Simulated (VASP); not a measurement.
# F3CH in VASP: single point with PBE+D3(BJ)

Aim: the single point of F3CH with PBE+D3(BJ).

Program: VASP 6.6.1. These are calculated values, not measurements. Logs are shortened: lines on timing, memory, paths and dates and some standing lists are left out, and cuts for length are marked.

### 1 The cell of the first run

The cell holds a molecule in a box, 5 atoms: a = 6.319 Å, b = 6.319 Å, c = 24.664 Å, α = 90.00°, β = 90.00°, γ = 90.00°.

### 2 Single point, PBE+D3(BJ)

INCAR reads:

```
SYSTEM = HCF3
PREC = Accurate
ENCUT = 520
EDIFF = 1E-6
ISMEAR = 0
SIGMA = 0.1
LREAL = .FALSE.
LASPH = .TRUE.
NELM = 120
ALGO = Normal
ISIF = 2
LWAVE = .FALSE.
LCHARG = .FALSE.
LDIPOL = .TRUE.
IDIPOL = 3
DIPOL = 0.5 0.5 0.652
GGA = PE
IVDW = 12
NBANDS = 21
GGA_COMPAT = .FALSE.
NELMDL = -8
```

KPOINTS reads:

```
regular mesh
0
G
  3 3 1
  0 0 0
```

POSCAR reads:

```
HCF3
1.0
    6.3187499324      0.0000000000      0.0000000000
    0.0000000000      6.3187499324      0.0000000000
    0.0000000000      0.0000000000     24.6643624493
F C H
3 1 1
Direct
    0.4925517849      0.2321640760      0.6749624578
    0.4956523191      0.5076852792      0.6205499296
    0.2723583708      0.4940949747      0.6886218568
    0.3667032794      0.3747428007      0.6508138093
    0.2523211936      0.2984000823      0.6232992890
```

Potentials or basis: VASP PAW PBE potentials, release 64 (F, C, H).

Command:

```bash
> cat potpaw_PBE.64/F/POTCAR potpaw_PBE.64/C/POTCAR potpaw_PBE.64/H/POTCAR > POTCAR
> mpirun -np 1 vasp_std > vasp.out
```

OUTCAR:

```text
SYSTEM = HCF3
   PREC = Accurate
   ENCUT = 520
   EDIFF = 1E-6
   ISMEAR = 0
   LREAL = .FALSE.
   LASPH = .TRUE.
   NELM = 120
   ISIF = 2
   GGA = PE
   IVDW = 12
   NELMDL = -8
 IVDW          = 12

 ion  position               nearest neighbor table
   1  0.493  0.232  0.675-   4 1.34
   2  0.496  0.508  0.621-   4 1.39
   3  0.272  0.494  0.689-   4 1.34
   4  0.367  0.375  0.651-   5 1.10   3 1.34   1 1.34   2 1.39
   5  0.252  0.298  0.623-   4 1.10

  LATTYP: Found a simple tetragonal cell.
 ALAT       =     6.3187499324
 C/A-ratio  =     3.9033610624

  Lattice vectors:

 A1 = (   6.3187499324,   0.0000000000,   0.0000000000)
 A2 = (   0.0000000000,   6.3187499324,   0.0000000000)
 A3 = (   0.0000000000,   0.0000000000,  24.6643624493)

Analysis of symmetry for initial positions (statically):
=====================================================================
 Subroutine PRICEL returns:
 Original cell was already a primitive cell.

 Routine SETGRP: Setting up the symmetry group for a
 simple tetragonal supercell.

 Subroutine GETGRP returns: Found  1 space group operations
 (whereof  1 operations were pure point group operations)
 out of a pool of 16 trial point group operations.

The static configuration has the point symmetry C_1 .

Analysis of symmetry for dynamics (positions and initial velocities):
=====================================================================
 Subroutine PRICEL returns:
 Original cell was already a primitive cell.

 Routine SETGRP: Setting up the symmetry group for a
 simple tetragonal supercell.

 Subroutine GETGRP returns: Found  1 space group operations
 (whereof  1 operations were pure point group operations)
 out of a pool of 16 trial point group operations.

The dynamic configuration has the point symmetry C_1 .

 Subroutine INISYM returns: Found  1 space group operations
 (whereof  1 operations are pure point group operations),
 and found     1 'primitive' translations

----------------------------------------------------------------------------------------

                                     Primitive cell

  volume of cell :     984.7642

  direct lattice vectors                    reciprocal lattice vectors
[... 69 lines left out ...]
   LSORBIT =      F    spin-orbit coupling
   LASPH  =      T    aspherical Exc in radial PAW
   ENCUT  =  520.0 eV  38.22 Ry    6.18 a.u.  11.75 11.75 45.86*2*pi/ulx,y,z
   NELM   =    120;   NELMIN=  2; NELMDL= -8     # of ELM steps
   EDIFF  = 0.1E-05   stopping-criterion for ELM
   LREAL  =      F    real-space projection
[... 7 lines left out ...]
   TEBEG  =    0.0;   TEEND  =   0.0 temperature during run
   PSTRESS=    0.0 pullay stress
   NELECT =      26.0000    total number of electrons
   NUPDOWN=      -1.0000    fix difference up-down
   EMIN   =  10.00;   EMAX   =-10.00  energy-range for DOS
   EFERMI =   0.00;   METHOD = LEGACY
   ISMEAR =     0;   SIGMA  =   0.10  broadening in eV -4-tet -1-fermi 0-gaus
   EFERMI_NEDOS =   21; number of points for ismear=-14 and -15
   IALGO  =     38    algorithm
   IMIX   =      4    mixing-type and parameters
     AMIX     =   0.40;   BMIX     =  1.00
     AMIX_MAG =   1.60;   BMIX_MAG =  1.00
  volume/ion in A,a.u.               =     196.95      1329.10
  Fermi-wavevector in a.u.,A,eV,Ry     =   0.487478  0.921200  3.233220  0.237635
  Thomas-Fermi vector in A             =   1.488783
   LORBIT       =      0    0 simple, 1 ext, 2 COOP (PROOUT), +10 PAW based schemes
   GGA     = PE    functional components
   LHFCALC =     F    Hartree Fock is set to
   AEXX    =    0.0000 exact exchange contribution
   IVDW    =    12    specifies the selected vdW correction
   LEPSILON=     F    determine dielectric tensor
   LRPA    =     F    only Hartree local field effects (RPA)
 non-spin polarized calculation
 Gauss-broadening in eV      SIGMA  =   0.10
  energy-cutoff  :      520.00
  volume of cell :      984.76
 maximum number of plane-waves:     26615
   NGX = 23   NGY = 23   NGZ = 91

 number of electron      26.0000002 magnetization

 dipolmoment           0.000000      0.000000      0.138695 electrons x Angstroem

 Free energy of the ion-electron system (eV)
  ---------------------------------------------------
  ext. energy  EPLUGINS =         0.00000000
  ---------------------------------------------------
  free energy    TOTEN  =       -25.06739828 eV

  energy without entropy =      -25.06739828  energy(sigma->0) =      -25.06739828

 E-fermi :  -8.7908     XC(G=0):  -0.8584

 val. band max:       -9.3327677817   @ k =   0.3333   0.0000   0.0000
 cond. band min:      -0.7433805936   @ k =   0.0000   0.0000   0.0000
 fundamental gap:      8.5893871882
 Fermi energy:        -8.7908072498

 k-point     1 :       0.0000    0.0000    0.0000
  band No.  band energies     occupation
      1     -32.9180      2.00000
      2     -30.8772      2.00000
      3     -30.3614      2.00000
      4     -17.6347      2.00000
      5     -14.6358      2.00000
      6     -14.4221      2.00000
[... 109 lines left out ...]
     20       1.8455      0.00000
     21       1.9652      0.00000

------------------------ aborting loop because EDIFF is reached ----------------------------------------

 vacuum level on the upper side and lower side of the slab       (xc-potential included)         0.303        -0.313

 Edisp (eV)   -0.04926

 E8    (eV) :    -0.0125

  FORCE on cell =-STRESS in cart. coord.  units (eV):
  Direction    XX          YY          ZZ          XY          YZ          ZX
  --------------------------------------------------------------------------------------
  -------------------------------------------------------------------------------------
  Total      -0.06264     0.05221     0.10892    -0.64828     0.06987    -0.02278
  in kB      -0.10192     0.08494     0.17721    -1.05473     0.11368    -0.03706
  external pressure =        0.05 kB  Pullay stress =        0.00 kB

 VOLUME and BASIS-vectors are now :
 -----------------------------------------------------------------------------
  energy-cutoff  :      520.00
  volume of cell :      984.76
      direct lattice vectors                 reciprocal lattice vectors
     6.318749932  0.000000000  0.000000000     0.158259151  0.000000000  0.000000000
     0.000000000  6.318749932  0.000000000     0.000000000  0.158259151  0.000000000
     0.000000000  0.000000000 24.664362449     0.000000000  0.000000000  0.040544328

 POSITION                                       TOTAL-FORCE (eV/Angst)
 -----------------------------------------------------------------------------------
      3.11231      1.46699     16.64752         0.188514     -0.411810      0.265136
      3.13190      3.20794     15.30547        -0.260499     -0.266193      0.128045
      1.72096      3.12206     16.98442        -0.352121      0.147471      0.369475
      2.31711      2.36791     16.05191         0.427745      0.503343     -0.963742
      1.59435      1.88552     15.37328        -0.003640      0.027189      0.201085
 -----------------------------------------------------------------------------------
    total drift:                                0.002214      0.000304     -0.002140

  FREE ENERGIE OF THE ION-ELECTRON SYSTEM (eV)
  ---------------------------------------------------
  free  energy   TOTEN  =       -25.1166608352 eV

  energy  without entropy=      -25.1166608352  energy(sigma->0) =      -25.11666084

 vacuum level on the upper side and lower side of the slab         0.620        -0.008
```

OSZICAR:

```text
N       E                     dE             d eps       ncg     rms          rms(c)
DAV:   1     0.239356758346E+03    0.23936E+03   -0.81756E+03   282   0.766E+02
DAV:   2     0.351175623940E+02   -0.20424E+03   -0.19800E+03   376   0.170E+02
DAV:   3    -0.239061369264E+02   -0.59024E+02   -0.58900E+02   260   0.958E+01
[... 18 lines left out ...]
DAV:  22    -0.250673758344E+02   -0.15827E-04   -0.79990E-07   236   0.529E-03    0.640E-04
DAV:  23    -0.250673882478E+02   -0.12413E-04   -0.37176E-07   210   0.354E-03    0.494E-04
DAV:  24    -0.250673942791E+02   -0.60313E-05   -0.12028E-07   231   0.177E-03    0.336E-04
DAV:  25    -0.250673976037E+02   -0.33246E-05   -0.85044E-08   221   0.250E-03    0.311E-04
DAV:  26    -0.250673982814E+02   -0.67771E-06   -0.11155E-08   226   0.100E-03
   1 F= -.25116661E+02 E0= -.25116661E+02  d E =-.833639E-14
```

It took 4.3 min on 1 thread of Intel Xeon 8481C, shared host; peak memory 0.91 GiB.

What came out:

```yaml
Free_energy: -25.1167 eV
Largest_force: 1.168 eV/Å
Gap_between_the_frontier_levels: 8.59 eV
Dispersion_energy_per_atom: -0.010 eV
```

Forces in eV/Å, atoms in the order of the input:
```
F    0.189 -0.412  0.265
F   -0.260 -0.266  0.128
F   -0.352  0.147  0.369
C    0.428  0.503 -0.964
H   -0.004  0.027  0.201
```
